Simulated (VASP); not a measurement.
# ZrAu in VASP: notebook

Runs on ZrAu. Level: r2SCAN. Tasks: single point.

All numbers are computed with VASP 6.6.1; they aren't measurements. Logs are shortened: lines on timing, memory, paths and dates and some standing lists are left out, and cuts for length are marked.

**1. The cell of the first run**

Symmetry: P4/mmm, No. 123, tetragonal system. Conventional cell: a = 3.138 Å, b = 3.138 Å, c = 4.041 Å, α = 90.00°, β = 90.00°, γ = 90.00°. Zr (site symmetry 4/mmm) has 8 Au at 3.00 Å and 6 Zr at 3.14 to 4.04 Å within 4.1 Å. Within 4.1 Å of Au (site symmetry 4/mmm) lie 8 Zr at 3.00 Å and 6 Au at 3.14 to 4.04 Å.

**2. Single point, r2SCAN (biaxial strain in the a-b plane: +1.5 %)**

File POSCAR:

```
ZrAu
1.0
    3.1383563830      0.0000000000      0.0000000000
    0.0000000000      3.1383563830      0.0000000000
    0.0000000000      0.0000000000      4.0407532999
Zr Au
1 1
Direct
    0.0000000000      0.0000000000      0.0000000000
    0.5000000000      0.5000000000      0.5000000000
```

File INCAR.step1:

```
  PREC = Accurate
  ENCUT = 520
  ISMEAR = 0
  SIGMA = 0.1
  LREAL = F
  LASPH = T
  NELM = 60
  NBANDS = 18
  GGA = PE
  ALGO = Normal
  EDIFF = 1E-4
  LWAVE = T
  LCHARG = F
```

File INCAR.step2:

```
  PREC = Accurate
  ENCUT = 520
  EDIFF = 1E-6
  ISMEAR = 0
  SIGMA = 0.1
  LREAL = F
  LASPH = T
  NELM = 60
  ALGO = Normal
  ISIF = 2
  LWAVE = F
  LCHARG = F
  METAGGA = R2SCAN
  LMIXTAU = T
  NBANDS = 18
  ISTART = 1
```

File KPOINTS:

```
Automatic mesh
0
Gamma
  14 14 10
```

Potentials or basis: VASP PAW PBE potentials, release 64 (Zr_sv, Au).

Started as:

```
cat potpaw_PBE.64/Zr_sv/POTCAR potpaw_PBE.64/Au/POTCAR > POTCAR
cp INCAR.step1 INCAR
mpirun -np 1 vasp_std > vasp.out
cp INCAR.step2 INCAR
mpirun -np 1 vasp_std > vasp.out
```

OUTCAR:

```text
PREC = Accurate
   ENCUT = 520
   EDIFF = 1E-6
   ISMEAR = 0
   LREAL = F
   LASPH = T
   NELM = 60
   ISIF = 2
   METAGGA = R2SCAN
   ISTART = 1

 ion  position               nearest neighbor table
   1  0.000  0.000  0.000-   2 3.00   2 3.00   2 3.00   2 3.00   2 3.00   2 3.00   2 3.00   2 3.00

   2  0.500  0.500  0.500-   1 3.00   1 3.00   1 3.00   1 3.00   1 3.00   1 3.00   1 3.00   1 3.00

  LATTYP: Found a simple tetragonal cell.
 ALAT       =     3.1383563830
 C/A-ratio  =     1.2875380635

  Lattice vectors:

 A1 = (   3.1383563830,   0.0000000000,   0.0000000000)
 A2 = (   0.0000000000,   3.1383563830,   0.0000000000)
 A3 = (   0.0000000000,   0.0000000000,   4.0407532999)

Analysis of symmetry for initial positions (statically):
=====================================================================
 Subroutine PRICEL returns:
 Original cell was already a primitive cell.

 Routine SETGRP: Setting up the symmetry group for a
 simple tetragonal supercell.

 Subroutine GETGRP returns: Found 16 space group operations
 (whereof 16 operations were pure point group operations)
 out of a pool of 16 trial point group operations.

The static configuration has the point symmetry D_4h.

Analysis of symmetry for dynamics (positions and initial velocities):
=====================================================================
 Subroutine PRICEL returns:
 Original cell was already a primitive cell.

 Routine SETGRP: Setting up the symmetry group for a
 simple tetragonal supercell.

 Subroutine GETGRP returns: Found 16 space group operations
 (whereof 16 operations were pure point group operations)
 out of a pool of 16 trial point group operations.

The dynamic configuration has the point symmetry D_4h.

 Subroutine INISYM returns: Found 16 space group operations
 (whereof 16 operations are pure point group operations),
 and found     1 'primitive' translations

----------------------------------------------------------------------------------------

                                     Primitive cell

  volume of cell :      39.7985

  direct lattice vectors                    reciprocal lattice vectors
     3.138356383  0.000000000  0.000000000     0.318638127  0.000000000  0.000000000
     0.000000000  3.138356383  0.000000000     0.000000000  0.318638127  0.000000000
     0.000000000  0.000000000  4.040753300     0.000000000  0.000000000  0.247478608

  length of vectors
     3.138356383  3.138356383  4.040753300     0.318638127  0.318638127  0.247478608

  position of ions in fractional coordinates (direct lattice)
     0.000000000  0.000000000  0.000000000
     0.500000000  0.500000000  0.500000000

  ion indices of the primitive-cell ions
   primitive index   ion index
                 1           1
                 2           2

----------------------------------------------------------------------------------------

 KPOINTS: Automatic mesh

Automatic generation of k-mesh.
 Grid dimensions read from file:
 generate k-points for:   14   14   10

 Generating k-lattice:

  Cartesian coordinates                     Fractional coordinates (reciprocal lattice)
     0.022759866  0.000000000  0.000000000     0.071428571  0.000000000  0.000000000
     0.000000000  0.022759866  0.000000000     0.000000000  0.071428571  0.000000000
     0.000000000  0.000000000  0.024747861     0.000000000  0.000000000  0.100000000

  Length of vectors
     0.022759866  0.022759866  0.024747861

  Shift w.r.t. Gamma in fractional coordinates (k-lattice)
     0.000000000  0.000000000  0.000000000

 Subroutine IBZKPT returns following result:
 ===========================================

 Found    216 irreducible k-points:

 Following reciprocal coordinates:
            Coordinates               Weight
  0.000000  0.000000  0.000000      1.000000
  0.071429  0.000000  0.000000      4.000000
  0.142857  0.000000  0.000000      4.000000
  0.214286  0.000000  0.000000      4.000000
  0.285714  0.000000  0.000000      4.000000
  0.357143  0.000000  0.000000      4.000000
[... 16 lines left out ...]
  0.285714  0.214286  0.000000      8.000000
  0.357143  0.214286  0.000000      8.000000
 [... further k-points ...]
   k-points           NKPTS =    216   k-points in BZ     NKDIM =    216   number of bands    NBANDS=     18
   number of dos      NEDOS =    301   number of ions     NIONS =      2
   total plane-waves  NPLWV =  17280
   dimension x,y,z NGX =    24 NGY =   24 NGZ =   30
   dimension x,y,z NGXF=    48 NGYF=   48 NGZF=   60
   ions per type =               1   1
   NGX,Y,Z   is equivalent  to a cutoff of  12.71, 12.71, 12.34 a.u.
   NGXF,Y,Z  is equivalent  to a cutoff of  25.43, 25.43, 24.69 a.u.
 SYSTEM =  unknown system
   PREC   = accura    normal or accurate (medium, high low for compatibility)
   ISTART =      1    job   : 0-new  1-cont  2-samecut
   ICHARG =      0    charge: 1-file 2-atom 10-const
   ISPIN  =      1    spin polarized calculation?
[... 88 lines left out ...]
      2     -18.7611      2.00000
      3     -18.4597      2.00000
      4     -18.3195      2.00000
      5       1.4667      2.00000
      6       3.3239      2.00000
[... 10 lines left out ...]
     17      16.4910      0.00000
     18      19.6199      0.00000

 k-point     4 :       0.2143    0.0000    0.0000
  band No.  band energies     occupation
      1     -41.3457      2.00000
      2     -18.7484      2.00000
      3     -18.5952      2.00000
      4     -18.3084      2.00000
      5       1.9642      2.00000
      6       3.4718      2.00000
[... 10 lines left out ...]
     17      16.5064      0.00000
     18      20.7575      0.00000

 k-point     5 :       0.2857    0.0000    0.0000
  band No.  band energies     occupation
      1     -41.3313      2.00000
      2     -18.7422      2.00000
      3     -18.7343      2.00000
      4     -18.2961      2.00000
      5       2.5490      2.00000
      6       3.6697      2.00000
[... 10 lines left out ...]
     17      17.8267      0.00000
     18      20.3650      0.00000

 k-point     6 :       0.3571    0.0000    0.0000
  band No.  band energies     occupation
      1     -41.3183      2.00000
      2     -18.8719      2.00000
      3     -18.7215      2.00000
      4     -18.2850      2.00000
      5       3.0563      2.00000
      6       3.9085      2.00000
[... 10 lines left out ...]
     17      19.2075      0.00000
     18      19.8228      0.00000

 k-point     7 :       0.4286    0.0000    0.0000
  band No.  band energies     occupation
      1     -41.3092      2.00000
      2     -18.9603      2.00000
      3     -18.7126      2.00000
      4     -18.2772      2.00000
      5       3.3446      2.00000
      6       4.1209      2.00000
[... 10 lines left out ...]
     17      19.2435      0.00000
     18      20.6164      0.00000

 k-point     8 :       0.5000    0.0000    0.0000
  band No.  band energies     occupation
      1     -41.3060      2.00000
      2     -18.9915      2.00000
      3     -18.7094      2.00000
      4     -18.2745      2.00000
      5       3.4304      2.00000
      6       4.1463      2.00000
[... 10 lines left out ...]
     17      18.9181      0.00000
     18      21.7231      0.00000
[... 229 lines left out ...]
     17      19.3690      0.00000
     18      19.3847      0.00000

 k-point    20 :       0.4286    0.1429    0.0000
  band No.  band energies     occupation
      1     -41.2977      2.00000
      2     -18.9412      2.00000
      3     -18.6978      2.00000
      4     -18.3973      2.00000
      5       3.7099      2.00000
      6       4.0435      2.00000
[... 10 lines left out ...]
     17      19.2609      0.00000
     18      20.6194      0.00000

 k-point    21 :       0.5000    0.1429    0.0000
  band No.  band energies     occupation
      1     -41.2945      2.00000
      2     -18.9720      2.00000
      3     -18.6944      2.00000
      4     -18.3941      2.00000
      5       3.8439      2.00000
      6       4.0175      2.00000
[... 10 lines left out ...]
     17      19.0753      0.00000
     18      21.6709      0.00000

 k-point    22 :       0.2143    0.2143    0.0000
  band No.  band energies     occupation
      1     -41.3212      2.00000
      2     -18.7214      2.00000
      3     -18.5786      2.00000
      4     -18.5529      2.00000
      5       2.7765      2.00000
      6       3.8321      2.00000
[... 10 lines left out ...]
     17      17.0181      0.00000
     18      17.8203      0.00000

 k-point    23 :       0.2857    0.2143    0.0000
  band No.  band energies     occupation
      1     -41.3071      2.00000
      2     -18.7096      2.00000
      3     -18.7058      2.00000
      4     -18.5478      2.00000
      5       3.2004      2.00000
      6       3.9197      2.00000
[... 10 lines left out ...]
     17      17.6384      0.00000
     18      18.5929      0.00000

 k-point    24 :       0.3571    0.2143    0.0000
  band No.  band energies     occupation
      1     -41.2943      2.00000
      2     -18.8351      2.00000
      3     -18.6917      2.00000
      4     -18.5332      2.00000
      5       3.5160      2.00000
      6       3.9530      2.00000
[... 10 lines left out ...]
     17      18.3158      0.00000
     18      19.4483      0.00000

 [... further k-points ...]
[... 5 lines left out ...]
  --------------------------------------------------------------------------------------
  -------------------------------------------------------------------------------------
  Total       -0.6729253     -0.6729253     -0.5007222      0.0000000     -0.0000000      0.0000000
  in kB      -27.0900993    -27.0900993    -20.1576833      0.0000000     -0.0000000      0.0000000
  external PRESSURE =     -24.7792940 kB  Pullay stress =       0.0000000 kB

 VOLUME and BASIS-vectors are now :
 -----------------------------------------------------------------------------
  energy-cutoff  :      520.00
  volume of cell :       39.80
      direct lattice vectors                 reciprocal lattice vectors
     3.138356383  0.000000000  0.000000000     0.318638127  0.000000000  0.000000000
     0.000000000  3.138356383  0.000000000     0.000000000  0.318638127  0.000000000
     0.000000000  0.000000000  4.040753300     0.000000000  0.000000000  0.247478608

 POSITION                                       TOTAL-FORCE (eV/Angst)
 -----------------------------------------------------------------------------------
      0.00000      0.00000      0.00000         0.000000      0.000000      0.000000
      1.56918      1.56918      2.02038         0.000000      0.000000      0.000000
 -----------------------------------------------------------------------------------
    total drift:                                0.000000      0.000000     -0.000000

  FREE ENERGIE OF THE ION-ELECTRON SYSTEM (eV)
  ---------------------------------------------------
  free  energy   TOTEN  =       -74.4085251487 eV

  energy  without entropy=      -74.3981064497  energy(sigma->0) =      -74.40331580
```

It took 7.5 min on 1 thread of Intel Xeon 8259CL, shared host; peak memory 0.29 GiB.

Results:

| Item | Value |
| --- | --- |
| Free energy | -74.4085 eV |
| Pressure | -2.5 GPa |
| Band gap on the k mesh | zero (an odd number of electrons rules out a gap without spin polarisation) |

Stress tensor (GPa, compression positive):
```
-2.71  0.00  0.00
 0.00 -2.71  0.00
 0.00  0.00 -2.02
```

Caveat: the cell differs from its parent crystal (biaxial strain in the a-b plane: +1.5 %); the PAW data sets were made with another functional, which shifts forces and pressure a little; spin-orbit coupling is left out, which moves the levels of the heavy elements.

**3. Single point, r2SCAN (biaxial strain in the a-b plane: +3.0 %, then relaxed in part)**

File POSCAR:

```
ZrAu
1.0
    3.1847360340      0.0000000000      0.0000000000
    0.0000000000      3.1847360340      0.0000000000
    0.0000000000      0.0000000000      3.9183548981
Zr Au
1 1
Direct
    0.0000000000      0.0000000000      0.0000000000
    0.5000000000      0.5000000000      0.5000000000
```

File INCAR.step1:

```
SYSTEM = ZrAu
PREC = Accurate
ENCUT = 520
ISMEAR = 0
SIGMA = 0.1
LREAL = .FALSE.
LASPH = .TRUE.
NELM = 100
NBANDS = 18
GGA = PE
ALGO = Normal
EDIFF = 1E-4
LWAVE = .TRUE.
LCHARG = .FALSE.
```

File INCAR.step2:

```
SYSTEM = ZrAu
PREC = Accurate
ENCUT = 520
EDIFF = 1E-6
ISMEAR = 0
SIGMA = 0.1
LREAL = .FALSE.
LASPH = .TRUE.
NELM = 100
ALGO = Normal
ISIF = 2
LWAVE = .FALSE.
LCHARG = .TRUE.
METAGGA = R2SCAN
LMIXTAU = .TRUE.
LELF = .TRUE.
LVHAR = .TRUE.
NBANDS = 18
ISTART = 1
```

File KPOINTS:

```
Automatic mesh
0
G
  14 14 10
  0 0 0
```

Potentials or basis: VASP PAW PBE potentials, release 64 (Zr_sv, Au).

Started as:

```
cat potpaw_PBE.64/Zr_sv/POTCAR potpaw_PBE.64/Au/POTCAR > POTCAR
cp INCAR.step1 INCAR
mpirun -np 1 vasp_std > vasp.out
cp INCAR.step2 INCAR
mpirun -np 1 vasp_std > vasp.out
```

Wall time 8 min (1 thread of Intel Xeon 8259CL, shared host); peak memory 0.29 GiB.

Results (log left out):

```
Free energy            : -74.3980 eV
Pressure               : -1.5 GPa
Band gap on the k mesh : zero (an odd number of electrons rules out a gap without spin polarisation)
```

Stress tensor (GPa, compression positive):
```
-2.12  0.00  0.00
 0.00 -2.12  0.00
 0.00  0.00 -0.15
```

Levels at points of the mesh, in eV from the Fermi level:
```
           k point  band 8  band 9  band 10  band 11  band 12  band 13  band 14  band 15  band 16  band 17
(0.00, 0.00, 0.00)   -4.79   -4.79    -4.16    -0.43     0.59     3.39     3.74     3.74     4.33     8.42
(0.50, 0.00, 0.00)   -4.78   -4.45    -3.55    -2.01    -0.84    -0.64     1.56     3.07     6.11     9.88
(0.50, 0.50, 0.00)   -6.06   -3.29    -1.62     0.93     0.93     2.60     2.82     2.82     5.49     6.83
(0.00, 0.00, 0.50)   -4.61   -4.38    -4.15    -4.08    -1.30     1.75     1.75     2.42     4.04    13.16
(0.50, 0.00, 0.50)   -4.93   -4.51    -2.49    -0.45     0.15     0.16     3.05     3.72     3.98     6.76
(0.50, 0.50, 0.50)   -4.18   -3.29    -2.75    -2.10    -2.10     1.51     3.52     5.52     8.01     8.01
```

Caveat: the cell differs from its parent crystal (biaxial strain in the a-b plane: +3.0 %, then relaxed in part); the PAW data sets were made with another functional, which shifts forces and pressure a little; spin-orbit coupling is left out, which moves the levels of the heavy elements.

**4. Single point, r2SCAN (uniaxial strain along a: -1.5 %, then relaxed in part)**

File POSCAR:

```
ZrAu
1.0
    3.0455971767      0.0000000000      0.0000000000
    0.0000000000      3.1492260371      0.0000000000
    0.0000000000      0.0000000000      4.0668152707
Zr Au
1 1
Direct
    0.0000000000      0.0000000000      0.0000000000
    0.5000000000      0.5000000000      0.5000000000
```

File INCAR.step1:

```
PREC     = Accurate       # precision mode
ENCUT    = 520            # plane-wave cutoff, eV
ISMEAR   = 0              # smearing method
SIGMA    = 0.1            # smearing width, eV
LREAL    = False          # projectors in reciprocal space
LASPH    = True           # aspherical terms in the spheres
NELM     = 100            # most SCF steps
NBANDS   = 18             # bands
GGA      = PE             # functional
ALGO     = Normal         # electronic algorithm
EDIFF    = 1E-4           # SCF threshold, eV
LWAVE    = True           # write WAVECAR
LCHARG   = False          # write CHGCAR
```

File INCAR.step2:

```
PREC     = Accurate       # precision mode
ENCUT    = 520            # plane-wave cutoff, eV
EDIFF    = 1E-6           # SCF threshold, eV
ISMEAR   = 0              # smearing method
SIGMA    = 0.1            # smearing width, eV
LREAL    = False          # projectors in reciprocal space
LASPH    = True           # aspherical terms in the spheres
NELM     = 100            # most SCF steps
ALGO     = Normal         # electronic algorithm
ISIF     = 2              # what is computed and relaxed
LWAVE    = False          # write WAVECAR
LCHARG   = False          # write CHGCAR
METAGGA  = R2SCAN         # meta-GGA
LMIXTAU  = True         
NBANDS   = 18             # bands
ISTART   = 1
```

File KPOINTS:

```
Automatic mesh
0
Gamma
  14 14 10
```

Started as:

```
cat potpaw_PBE.64/Zr_sv/POTCAR potpaw_PBE.64/Au/POTCAR > POTCAR
cp INCAR.step1 INCAR
mpirun -np 1 vasp_std > vasp.out
cp INCAR.step2 INCAR
mpirun -np 1 vasp_std > vasp.out
```

It took 7.4 min on 1 thread of Intel Xeon 6975P-C (Granite Rapids), shared host; peak memory 0.38 GiB.

The run converged. Its results:

* Free energy: -74.4158 eV
* Pressure: 0.0 GPa
* Band gap on the k mesh: zero (an odd number of electrons rules out a gap without spin polarisation)

Stress tensor (GPa, compression positive):
```
 0.09  0.00  0.00
 0.00  0.01  0.00
 0.00  0.00 -0.12
```

Levels at points of the mesh, in eV from the Fermi level:
| k point | band 10 | band 11 | band 12 | band 13 | band 14 | band 15 |
| --- | --- | --- | --- | --- | --- | --- |
| (0.00, 0.00, 0.00) | -3.98 | -0.71 | 0.43 | 2.67 | 3.86 | 4.07 |
| (0.50, 0.00, 0.00) | -3.33 | -1.34 | -1.22 | -0.48 | 1.60 | 3.21 |
| (0.00, 0.50, 0.00) | -3.50 | -1.87 | -1.22 | -0.76 | 2.17 | 3.50 |
| (0.50, 0.50, 0.00) | -1.26 | 1.22 | 1.39 | 2.64 | 2.88 | 3.08 |
| (0.00, 0.00, 0.50) | -4.44 | -3.93 | -1.42 | 1.85 | 1.92 | 2.44 |
| (0.50, 0.00, 0.50) | -1.96 | -0.43 | 0.13 | 0.46 | 2.90 | 3.91 |
| (0.00, 0.50, 0.50) | -2.42 | -0.59 | -0.26 | 0.12 | 3.32 | 3.95 |
| (0.50, 0.50, 0.50) | -2.90 | -2.04 | -1.91 | 2.08 | 3.38 | 6.10 |

Caveat: the cell differs from its parent crystal (uniaxial strain along a: -1.5 %, then relaxed in part); the PAW data sets were made with another functional, which shifts forces and pressure a little; spin-orbit coupling is left out, which moves the levels of the heavy elements.

**5. Overview**

| cell | gap on the mesh (eV) | pressure (GPa) |
| --- | --- | --- |
| a = 3.138, b = 3.138, c = 4.041 Å, 2 atoms | none | -2.5 |
| a = 3.185, b = 3.185, c = 3.918 Å, 2 atoms | none | -1.5 |
| a = 3.046, b = 3.149, c = 4.067 Å, 2 atoms | none | 0.0 |

Alike in all rows: task single point; level r2SCAN; potentials or basis VASP PAW PBE potentials, release 64 (Zr_sv, Au); no spin polarisation; k mesh 14 × 14 × 10; cutoff (eV) 520; smearing gaussian 0.1 eV.

Caveats: the PAW data sets were made with another functional, which shifts forces and pressure a little; spin-orbit coupling is left out, which moves the levels of the heavy elements.

Absolute energies hang on the potentials; compare differences alone.
